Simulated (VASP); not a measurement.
# MnPt3 (Pm-3m) in VASP: single point with PBEsol

Aim: the single point of MnPt3 with PBEsol.

Everything below comes from runs of VASP 6.6.1. Logs are shortened: lines on timing, memory, paths and dates and some standing lists are left out, and cuts for length are marked.

**1. The cell of the first run**

It takes space group Pm-3m (No. 221, cubic). The conventional cell has a = 4.201 Å, b = 4.201 Å, c = 4.201 Å, α = 90.00°, β = 90.00°, γ = 90.00°. Within 3.9 Å of Mn (site symmetry m-3m) lie 12 Pt at 2.97 Å. Within 3.9 Å of Pt (site symmetry 4/mmm) lie 4 Mn at 2.97 Å and 8 Pt at 2.97 Å.

**2. Single point, PBEsol, collinear spin, ferromagnetic start (18.54 Å³/atom)**

File INCAR:

```
PREC     = Accurate       # precision mode
ENCUT    = 520            # plane-wave cutoff, eV
EDIFF    = 1E-7           # SCF threshold, eV
ISMEAR   = -1             # smearing method
SIGMA    = 0.08           # smearing width, eV
LREAL    = False          # projectors in reciprocal space
LASPH    = True           # aspherical terms in the spheres
NELM     = 150            # most SCF steps
ALGO     = Normal         # electronic algorithm
ISIF     = 2              # what is computed and relaxed
LWAVE    = False          # write WAVECAR
LCHARG   = False          # write CHGCAR
ISPIN    = 2              # spin polarisation
MAGMOM   = 4 0 0 0        # initial moments
LORBIT   = 11             # projections on sites
LMAXMIX  = 4              # l up to which the mixer works
GGA      = PS             # functional
NBANDS   = 34             # bands
```

File KPOINTS:

```
regular mesh
0
Gamma
  8 8 8
```

File POSCAR:

```
MnPt3
1.0
    4.2011476456      0.0000000000      0.0000000000
    0.0000000000      4.2011476456      0.0000000000
    0.0000000000      0.0000000000      4.2011476456
Mn Pt
1 3
Direct
    0.0000000000      0.0000000000      0.0000000000
    0.0000000000      0.5000000000      0.5000000000
    0.5000000000      0.0000000000      0.5000000000
    0.5000000000      0.5000000000      0.0000000000
```

Potentials or basis: VASP PAW PBE potentials, release 64 (Mn_pv, Pt).

Command:

```sh
cat potpaw_PBE.64/Mn_pv/POTCAR potpaw_PBE.64/Pt/POTCAR > POTCAR
mpirun -np 1 vasp_std > vasp.out
```

OUTCAR:

```text
PREC = Accurate
   ENCUT = 520
   EDIFF = 1E-7
   ISMEAR = -1
   LREAL = False
   LASPH = True
   NELM = 150
   ISIF = 2
   ISPIN = 2
   LORBIT = 11
   GGA = PS

 ion  position               nearest neighbor table
   1  0.000  0.000  0.000-   2 2.97   3 2.97   4 2.97   2 2.97   3 2.97   2 2.97   4 2.97   2 2.97
                             3 2.97   4 2.97   3 2.97   4 2.97
   2  0.000  0.500  0.500-   1 2.97   3 2.97   4 2.97   1 2.97   4 2.97   1 2.97   3 2.97   1 2.97
                             3 2.97   4 2.97   4 2.97   3 2.97
   3  0.500  0.000  0.500-   1 2.97   2 2.97   4 2.97   1 2.97   4 2.97   2 2.97   4 2.97   4 2.97
                             1 2.97   2 2.97   1 2.97   2 2.97
   4  0.500  0.500  0.000-   1 2.97   2 2.97   3 2.97   2 2.97   3 2.97   1 2.97   3 2.97   3 2.97
                             1 2.97   2 2.97   2 2.97   1 2.97

  LATTYP: Found a simple cubic cell.
 ALAT       =     4.2011476456

  Lattice vectors:

 A1 = (   4.2011476456,   0.0000000000,   0.0000000000)
 A2 = (   0.0000000000,   4.2011476456,   0.0000000000)
 A3 = (   0.0000000000,   0.0000000000,   4.2011476456)

Analysis of symmetry for initial positions (statically):
=====================================================================
 Subroutine PRICEL returns:
 Original cell was already a primitive cell.

 Routine SETGRP: Setting up the symmetry group for a
 simple cubic supercell.

 Subroutine GETGRP returns: Found 48 space group operations
 (whereof 48 operations were pure point group operations)
 out of a pool of 48 trial point group operations.

The static configuration has the point symmetry O_h .

Analysis of symmetry for dynamics (positions and initial velocities):
=====================================================================
 Subroutine PRICEL returns:
 Original cell was already a primitive cell.

 Routine SETGRP: Setting up the symmetry group for a
 simple cubic supercell.

 Subroutine GETGRP returns: Found 48 space group operations
 (whereof 48 operations were pure point group operations)
 out of a pool of 48 trial point group operations.

The dynamic configuration has the point symmetry O_h .

Analysis of structural, dynamic, and magnetic symmetry:
=====================================================================
 Subroutine PRICEL returns:
 Original cell was already a primitive cell.

 Routine SETGRP: Setting up the symmetry group for a
 simple cubic supercell.

 Subroutine GETGRP returns: Found 48 space group operations
 (whereof 48 operations were pure point group operations)
 out of a pool of 48 trial point group operations.

The overall configuration has the point symmetry O_h .

 Subroutine INISYM returns: Found 48 space group operations
 (whereof 48 operations are pure point group operations),
 and found     1 'primitive' translations

----------------------------------------------------------------------------------------

                                     Primitive cell

  volume of cell :      74.1488

  direct lattice vectors                    reciprocal lattice vectors
     4.201147646  0.000000000  0.000000000     0.238030197  0.000000000  0.000000000
     0.000000000  4.201147646  0.000000000     0.000000000  0.238030197  0.000000000
     0.000000000  0.000000000  4.201147646     0.000000000  0.000000000  0.238030197

  length of vectors
     4.201147646  4.201147646  4.201147646     0.238030197  0.238030197  0.238030197

  position of ions in fractional coordinates (direct lattice)
     0.000000000  0.000000000  0.000000000
     0.000000000  0.500000000  0.500000000
     0.500000000  0.000000000  0.500000000
     0.500000000  0.500000000  0.000000000

  ion indices of the primitive-cell ions
   primitive index   ion index
                 1           1
                 2           2
                 3           3
                 4           4

----------------------------------------------------------------------------------------

 KPOINTS: regular mesh

Automatic generation of k-mesh.
 Grid dimensions read from file:
 generate k-points for:    8    8    8

 Generating k-lattice:

  Cartesian coordinates                     Fractional coordinates (reciprocal lattice)
     0.029753775  0.000000000  0.000000000     0.125000000  0.000000000  0.000000000
     0.000000000  0.029753775  0.000000000     0.000000000  0.125000000  0.000000000
     0.000000000  0.000000000  0.029753775     0.000000000  0.000000000  0.125000000

  Length of vectors
     0.029753775  0.029753775  0.029753775

  Shift w.r.t. Gamma in fractional coordinates (k-lattice)
     0.000000000  0.000000000  0.000000000

 Subroutine IBZKPT returns following result:
 ===========================================

 Found     35 irreducible k-points:

 Following reciprocal coordinates:
            Coordinates               Weight
  0.000000  0.000000  0.000000      1.000000
  0.125000  0.000000  0.000000      6.000000
  0.250000  0.000000  0.000000      6.000000
  0.375000  0.000000  0.000000      6.000000
  0.500000  0.000000  0.000000      3.000000
  0.125000  0.125000  0.000000     12.000000
[... 16 lines left out ...]
  0.375000  0.375000  0.125000     24.000000
  0.500000  0.375000  0.125000     24.000000
 [... further k-points ...]
   k-points           NKPTS =     35   k-points in BZ     NKDIM =     35   number of bands    NBANDS=     34
   number of dos      NEDOS =    301   number of ions     NIONS =      4
   total plane-waves  NPLWV =  32768
   dimension x,y,z NGX =    32 NGY =   32 NGZ =   32
   dimension x,y,z NGXF=    64 NGYF=   64 NGZF=   64
   ions per type =               1   3
   NGX,Y,Z   is equivalent  to a cutoff of  12.66, 12.66, 12.66 a.u.
   NGXF,Y,Z  is equivalent  to a cutoff of  25.33, 25.33, 25.33 a.u.
 SYSTEM =  unknown system
   PREC   = accura    normal or accurate (medium, high low for compatibility)
   ISTART =      0    job   : 0-new  1-cont  2-samecut
   ICHARG =      2    charge: 1-file 2-atom 10-const
   ISPIN  =      2    spin polarized calculation?
   LNONCOLLINEAR =      F non collinear calculations
   LSORBIT =      F    spin-orbit coupling
   LASPH  =      T    aspherical Exc in radial PAW
   ENCUT  =  520.0 eV  38.22 Ry    6.18 a.u.   7.81  7.81  7.81*2*pi/ulx,y,z
   NELM   =    150;   NELMIN=  2; NELMDL= -5     # of ELM steps
   EDIFF  = 0.1E-06   stopping-criterion for ELM
   LREAL  =      F    real-space projection
   EDIFFG = 0.1E-05   stopping-criterion for IOM
   NSW    =      0    number of steps for IOM
   IBRION =     -1    ionic relax: 0-MD 1-quasi-New 2-CG
   NFREE  =      0    steps in history (QN), initial steepest desc. (CG)
   ISIF   =      2    stress and relaxation
   ISYM   =      2    0-nonsym 1-usesym 2-fastsym
   POTIM  = 0.5000    time-step for ionic-motion
   TEBEG  =    0.0;   TEEND  =   0.0 temperature during run
   PSTRESS=    0.0 pullay stress
   NELECT =      43.0000    total number of electrons
   NUPDOWN=      -1.0000    fix difference up-down
   EMIN   =  10.00;   EMAX   =-10.00  energy-range for DOS
   EFERMI =   0.00;   METHOD = LEGACY
   ISMEAR =    -1;   SIGMA  =   0.08  broadening in eV -4-tet -1-fermi 0-gaus
   EFERMI_NEDOS =   21; number of points for ismear=-14 and -15
   IALGO  =     38    algorithm
   IMIX   =      4    mixing-type and parameters
     AMIX     =   0.40;   BMIX     =  1.00
     AMIX_MAG =   1.60;   BMIX_MAG =  1.00
  volume/ion in A,a.u.               =      18.54       125.10
  Fermi-wavevector in a.u.,A,eV,Ry     =   1.365200  2.579854 25.358155  1.863772
  Thomas-Fermi vector in A             =   2.491449
   LORBIT       =     11    0 simple, 1 ext, 2 COOP (PROOUT), +10 PAW based schemes
   GGA     = PS    functional components
   LHFCALC =     F    Hartree Fock is set to
   AEXX    =    0.0000 exact exchange contribution
   IVDW    =     0    specifies the selected vdW correction
   LEPSILON=     F    determine dielectric tensor
   LRPA    =     F    only Hartree local field effects (RPA)
 spin polarized calculation
  energy-cutoff  :      520.00
  volume of cell :       74.15
 maximum number of plane-waves:      2016
 NGX is ok and might be reduce to    32
   NGX = 15   NGY = 15   NGZ = 15

 number of electron      42.9999988 magnetization       4.5519441

 Free energy of the ion-electron system (eV)
  ---------------------------------------------------
  ext. energy  EPLUGINS =         0.00000000
  ---------------------------------------------------
  free energy    TOTEN  =       -29.84020748 eV

  energy without entropy =      -29.75118614  energy(sigma->0) =      -29.79569681

 E-fermi :   6.8811     XC(G=0): -12.0746

 val. band max:        6.8797340917   @ k =   0.5000   0.5000   0.5000
 cond. band min:       6.8849679125   @ k =   0.3750   0.2500   0.2500
 fundamental gap:      0.0052338208
 Fermi energy:         6.8811061225

 spin component 1

 k-point     1 :       0.0000    0.0000    0.0000
  band No.  band energies     occupation
      1     -42.9372      1.00000
      2     -42.9372      1.00000
      3     -42.9372      1.00000
      4      -0.9663      1.00000
      5       1.9292      1.00000
      6       2.1948      1.00000
[... 853 lines left out ...]
     32      17.4716      0.00000
     33      18.0055      0.00000

 [... further k-points ...]

 spin component 2

 k-point     1 :       0.0000    0.0000    0.0000
  band No.  band energies     occupation
      1     -38.5903      1.00000
      2     -38.5903      1.00000
      3     -38.5903      1.00000
      4      -0.8038      1.00000
      5       2.0521      1.00000
      6       2.6415      1.00000
[... 853 lines left out ...]
     32      18.1729      0.00000
     33      18.2672      0.00000

 [... further k-points ...]

 [bands above 33 left out]

------------------------ aborting loop because EDIFF is reached ----------------------------------------

  FORCE on cell =-STRESS in cart. coord.  units (eV):
  Direction    XX          YY          ZZ          XY          YZ          ZX
  --------------------------------------------------------------------------------------
  -------------------------------------------------------------------------------------
  Total      -14.4582583    -14.4582583    -14.4582583      0.0000000     -0.0000000     -0.0000000
  in kB     -312.4084179   -312.4084179   -312.4084179      0.0000000     -0.0000000     -0.0000000
  external PRESSURE =    -312.4084179 kB  Pullay stress =       0.0000000 kB

 VOLUME and BASIS-vectors are now :
 -----------------------------------------------------------------------------
  energy-cutoff  :      520.00
  volume of cell :       74.15
      direct lattice vectors                 reciprocal lattice vectors
     4.201147646  0.000000000  0.000000000     0.238030197  0.000000000  0.000000000
     0.000000000  4.201147646  0.000000000     0.000000000  0.238030197  0.000000000
     0.000000000  0.000000000  4.201147646     0.000000000  0.000000000  0.238030197

 POSITION                                       TOTAL-FORCE (eV/Angst)
 -----------------------------------------------------------------------------------
      0.00000      0.00000      0.00000         0.000000      0.000000      0.000000
      0.00000      2.10057      2.10057         0.000000      0.000000      0.000000
      2.10057      0.00000      2.10057         0.000000      0.000000      0.000000
      2.10057      2.10057      0.00000         0.000000      0.000000      0.000000
 -----------------------------------------------------------------------------------
    total drift:                                0.000000     -0.000000     -0.000000

  FREE ENERGIE OF THE ION-ELECTRON SYSTEM (eV)
  ---------------------------------------------------
  free  energy   TOTEN  =       -29.8402074756 eV

  energy  without entropy=      -29.7511861449  energy(sigma->0) =      -29.79569681

 total charge

# of ion       s       p       d       tot
------------------------------------------
    1        0.239   6.157   4.845  11.241
    2        0.572   0.384   7.960   8.915
    3        0.572   0.384   7.960   8.915
    4        0.572   0.384   7.960   8.915
--------------------------------------------------
tot          1.954   7.307  28.724  37.986

 magnetization (x)

# of ion       s       p       d       tot
------------------------------------------
    1        0.024   0.026   4.035   4.085
    2       -0.019  -0.017   0.137   0.100
    3       -0.019  -0.017   0.137   0.100
    4       -0.019  -0.017   0.137   0.100
--------------------------------------------------
tot         -0.035  -0.025   4.446   4.386
```

Run time: 91 s. Hardware: 1 thread of Intel Xeon 8481C, shared host; peak memory 0.29 GiB.

Results:

* Free energy: -29.8402 eV
* Pressure: -31.2 GPa
* Net moment: 4.55 μB per cell
* Site moments: Mn +4.08; Pt +0.10 μB
* Valence electrons inside the program's atomic spheres: Mn 11.24; Pt 8.91

Caveat: the cell stands under tension; the PAW data sets were made with another functional, which shifts forces and pressure a little; spin-orbit coupling is left out, which moves the levels of the heavy elements.
